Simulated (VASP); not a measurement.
# KFe2Se2 (I4/mmm) in VASP: reference runs

How does KFe2Se2 come out in PBE? The cell is run as given.

Program: VASP 6.6.1. These are calculated values, not measurements. Logs are shortened: lines on timing, memory, paths and dates and some standing lists are left out, and cuts for length are marked.

## 1. The crystal as given

The structure is tetragonal, space group I4/mmm (No. 139). Conventional cell: a = 3.784 Å, b = 3.784 Å, c = 14.906 Å, α = 90.00°, β = 90.00°, γ = 90.00°. Se (site symmetry 4mm) has 4 Fe at 2.49 Å as nearest neighbours. Fe (site symmetry -4m2) has 4 Se at 2.49 Å and 4 Fe at 2.68 Å as nearest neighbours. Around K (site symmetry 4/mmm) lie 8 Se at 3.40 Å and 4 K at 3.78 Å.

The cell is a database's computed one.

## 2. Single point, PBE, collinear spin, ferromagnetic start

INCAR

```
SYSTEM = KFe2Se2
ALGO     = Normal         ! electronic algorithm
EDIFF    = 1E-7           ! SCF threshold, eV
ENCUT    = 520            ! plane-wave cutoff, eV
GGA      = PE             ! functional
ISIF     = 2              ! what is computed and relaxed
ISMEAR   = -1             ! smearing method
ISPIN    = 2              ! spin polarisation
LASPH    = .True.         ! aspherical terms in the spheres
LCHARG   = .True.         ! write CHGCAR
LELF     = .True.         ! ELF
LMAXMIX  = 4              ! l up to which the mixer works
LORBIT   = 11             ! projections on sites
LREAL    = .False.        ! projectors in reciprocal space
LVHAR    = .True.       
LWAVE    = .False.        ! write WAVECAR
MAGMOM   = 0 0 3 3 0      ! initial moments
NBANDS   = 30             ! bands
NELM     = 150            ! most SCF steps
PREC     = Accurate       ! precision mode
SIGMA    = 0.05           ! smearing width, eV
```

KPOINTS

```
k-points
0
Gamma
  10 10 10
  0 0 0
```

POSCAR

```
KFe2Se2
1.0
   -1.8917790000      1.8917790000      7.4532370000
    1.8917790000     -1.8917790000      7.4532370000
    1.8917790000      1.8917790000     -7.4532370000
Se Fe K
2 2 1
Direct
    0.3588170000      0.3588170000      0.0000000000
    0.6411830000      0.6411830000      0.0000000000
    0.2500000000      0.7500000000      0.5000000000
    0.7500000000      0.2500000000      0.5000000000
    0.0000000000      0.0000000000      0.0000000000
```

Potentials or basis: VASP PAW PBE potentials, release 64 (Se, Fe, K_sv).

Launch:

```bash
$ cat potpaw_PBE.64/Se/POTCAR potpaw_PBE.64/Fe/POTCAR potpaw_PBE.64/K_sv/POTCAR > POTCAR
$ mpirun -np 1 vasp_std > vasp.out
```

OUTCAR:

```text
SYSTEM = KFe2Se2
   EDIFF = 1E-7
   ENCUT = 520
   GGA = PE
   ISIF = 2
   ISMEAR = -1
   ISPIN = 2
   LASPH = .True.
   LORBIT = 11
   LREAL = .False.
   NELM = 150
   PREC = Accurate

 ion  position               nearest neighbor table
   1  0.359  0.359  0.000-   3 2.49   4 2.49   3 2.49   4 2.49
   2  0.641  0.641  0.000-   3 2.49   4 2.49   3 2.49   4 2.49
   3  0.250  0.750  0.500-   1 2.49   2 2.49   1 2.49   2 2.49   4 2.68   4 2.68   4 2.68   4 2.68

   4  0.750  0.250  0.500-   1 2.49   2 2.49   1 2.49   2 2.49   3 2.68   3 2.68   3 2.68   3 2.68

   5  0.000  0.000  0.000-

  LATTYP: Found a body centered tetragonal cell.
 ALAT       =     3.7835580000
 C/A-ratio  =     3.9398032223

  Lattice vectors:

 A1 = (  -1.8917790000,   1.8917790000,   7.4532370000)
 A2 = (   1.8917790000,  -1.8917790000,   7.4532370000)
 A3 = (   1.8917790000,   1.8917790000,  -7.4532370000)

Analysis of symmetry for initial positions (statically):
=====================================================================
 Subroutine PRICEL returns:
 Original cell was already a primitive cell.

 Routine SETGRP: Setting up the symmetry group for a
 body centered tetragonal supercell.

 Subroutine GETGRP returns: Found 16 space group operations
 (whereof 16 operations were pure point group operations)
 out of a pool of 16 trial point group operations.

The static configuration has the point symmetry D_4h.

Analysis of symmetry for dynamics (positions and initial velocities):
=====================================================================
 Subroutine PRICEL returns:
 Original cell was already a primitive cell.

 Routine SETGRP: Setting up the symmetry group for a
 body centered tetragonal supercell.

 Subroutine GETGRP returns: Found 16 space group operations
 (whereof 16 operations were pure point group operations)
 out of a pool of 16 trial point group operations.

The dynamic configuration has the point symmetry D_4h.

Analysis of structural, dynamic, and magnetic symmetry:
=====================================================================
 Subroutine PRICEL returns:
 Original cell was already a primitive cell.

 Routine SETGRP: Setting up the symmetry group for a
 body centered tetragonal supercell.

 Subroutine GETGRP returns: Found 16 space group operations
 (whereof 16 operations were pure point group operations)
 out of a pool of 16 trial point group operations.

The overall configuration has the point symmetry D_4h.

 Subroutine INISYM returns: Found 16 space group operations
[... 132 lines left out ...]
   LEPSILON=     F    determine dielectric tensor
   LRPA    =     F    only Hartree local field effects (RPA)
 spin polarized calculation
  energy-cutoff  :      520.00
  volume of cell :      106.70
 maximum number of plane-waves:      2894
   NGX = 29   NGY = 29   NGZ = 29

 number of electron      37.0000007 magnetization       6.0168795

 Free energy of the ion-electron system (eV)
  ---------------------------------------------------
  ext. energy  EPLUGINS =         0.00000000
  ---------------------------------------------------
  free energy    TOTEN  =       -27.02530484 eV

  energy without entropy =      -27.00185952  energy(sigma->0) =      -27.01358218

 E-fermi :   3.5124     XC(G=0):  -9.6534

 val. band max:        3.5112329763   @ k =  -0.2000   0.1000  -0.0000
 cond. band min:       3.5185644304   @ k =  -0.3000   0.1000  -0.0000
 fundamental gap:      0.0073314541
 Fermi energy:         3.5123585563

 spin component 1

 k-point     1 :       0.0000    0.0000    0.0000
  band No.  band energies     occupation
      1     -27.3464      1.00000
      2     -11.0339      1.00000
      3     -10.7566      1.00000
      4     -10.7566      1.00000
      5     -10.5244      1.00000
      6      -9.6734      1.00000
[... 781 lines left out ...]
     29       9.8442      0.00000
     30      10.1581      0.00000

 [... further k-points ...]

 spin component 2

 k-point     1 :       0.0000    0.0000    0.0000
  band No.  band energies     occupation
      1     -27.3342      1.00000
      2     -11.0046      1.00000
      3     -10.7424      1.00000
      4     -10.7424      1.00000
      5     -10.4091      1.00000
      6      -9.5798      1.00000
[... 781 lines left out ...]
     29      10.0921      0.00000
     30      10.3982      0.00000

 [... further k-points ...]

------------------------ aborting loop because EDIFF is reached ----------------------------------------

  FORCE on cell =-STRESS in cart. coord.  units (eV):
  Direction    XX          YY          ZZ          XY          YZ          ZX
  --------------------------------------------------------------------------------------
  -------------------------------------------------------------------------------------
  Total       -0.2673011     -0.2673011     -0.0845966      0.0000000      0.0000000     -0.0000000
  in kB       -4.0138906     -4.0138906     -1.2703336      0.0000000      0.0000000     -0.0000000
  external PRESSURE =      -3.0993716 kB  Pullay stress =       0.0000000 kB

 VOLUME and BASIS-vectors are now :
 -----------------------------------------------------------------------------
  energy-cutoff  :      520.00
  volume of cell :      106.70
      direct lattice vectors                 reciprocal lattice vectors
    -1.891779000  1.891779000  7.453237000     0.000000000  0.264301486  0.067084946
     1.891779000 -1.891779000  7.453237000     0.264301486  0.000000000  0.067084946
     1.891779000  1.891779000 -7.453237000     0.264301486  0.264301486  0.000000000

 POSITION                                       TOTAL-FORCE (eV/Angst)
 -----------------------------------------------------------------------------------
      0.00000      0.00000      5.34870         0.000000      0.000000      0.011624
      0.00000      0.00000      9.55778        -0.000000     -0.000000     -0.011624
      1.89178     -0.00000      3.72662         0.000000      0.000000      0.000000
     -0.00000      1.89178      3.72662         0.000000      0.000000      0.000000
      0.00000      0.00000      0.00000         0.000000      0.000000      0.000000
 -----------------------------------------------------------------------------------
    total drift:                               -0.000000      0.000000      0.000000

  FREE ENERGIE OF THE ION-ELECTRON SYSTEM (eV)
  ---------------------------------------------------
  free  energy   TOTEN  =       -27.0253048411 eV

  energy  without entropy=      -27.0018595238  energy(sigma->0) =      -27.01358218

 total charge

# of ion       s       p       d       tot
------------------------------------------
    1        1.442   2.384   0.051   3.878
    2        1.442   2.384   0.051   3.878
    3        0.352   0.412   6.231   6.995
    4        0.352   0.412   6.231   6.995
    5        1.960   5.577   0.033   7.570
--------------------------------------------------
tot          5.549  11.168  12.598  29.316

 magnetization (x)

# of ion       s       p       d       tot
------------------------------------------
    1        0.007   0.051   0.004   0.062
    2        0.007   0.051   0.004   0.062
    3        0.014   0.019   2.804   2.837
    4        0.014   0.019   2.804   2.837
    5        0.003   0.003   0.004   0.010
--------------------------------------------------
tot          0.045   0.144   5.620   5.809
```

Wall time 42 min (1 thread of Intel Xeon Platinum 8488C (Sapphire Rapids), shared host); peak memory 0.97 GiB.

What came out:

```
Free energy                                           : -27.0253 eV
Pressure                                              : -0.3 GPa
Largest force                                         : 0.012 eV/Å
Band gap on the k mesh                                : none (metal or under the smearing width)
Net moment                                            : 6.02 μB per cell
Site moments                                          : Se +0.06; Fe +2.84; K +0.01 μB
Valence electrons inside the program's atomic spheres : Se 3.88; Fe 7.00; K 7.57
```

Forces in eV/Å, atoms in the order of the input:
```
Se   0.000  0.000  0.012
Se   0.000  0.000 -0.012
Fe   0.000  0.000  0.000
Fe   0.000  0.000  0.000
K    0.000  0.000  0.000
```

Levels at points of the mesh, in eV from the Fermi level:
Spin up:
```tsv
k point	band 19	band 20	band 21	band 22	band 23	band 24	band 25	band 26
(0.00, 0.00, 0.00)	-0.90	-0.67	0.42	0.42	1.22	3.55	3.89	4.29
(0.50, 0.00, 0.00)	-0.80	-0.75	0.03	0.16	2.70	3.39	4.41	5.76
(0.50, 0.50, 0.00)	-1.88	-1.88	-0.57	-0.55	2.79	4.04	4.09	4.17
(0.50, 0.50, 0.50)	-1.23	-0.67	0.40	0.40	2.67	3.14	3.68	4.40
```
Spin down:
```tsv
k point	band 11	band 12	band 13	band 14	band 15	band 16	band 17	band 18	band 19	band 20
(0.00, 0.00, 0.00)	-2.46	-2.46	-1.50	-0.59	0.16	0.26	1.24	1.24	1.52	1.69
(0.50, 0.00, 0.00)	-2.65	-2.60	-0.24	-0.23	-0.23	-0.15	0.45	0.45	1.29	1.46
(0.50, 0.50, 0.00)	-3.64	-3.13	-1.01	-0.99	-0.94	-0.86	0.79	0.81	1.08	1.08
(0.50, 0.50, 0.50)	-2.43	-2.43	-1.50	-0.66	-0.13	0.23	1.25	1.25	1.69	1.90
```

Caveat: only a ferromagnetic start was run, and an antiferromagnetic order may lie lower in energy. With open d or f shells a metallic result of PBE can be an artefact of self-interaction; +U or a hybrid may open a gap.
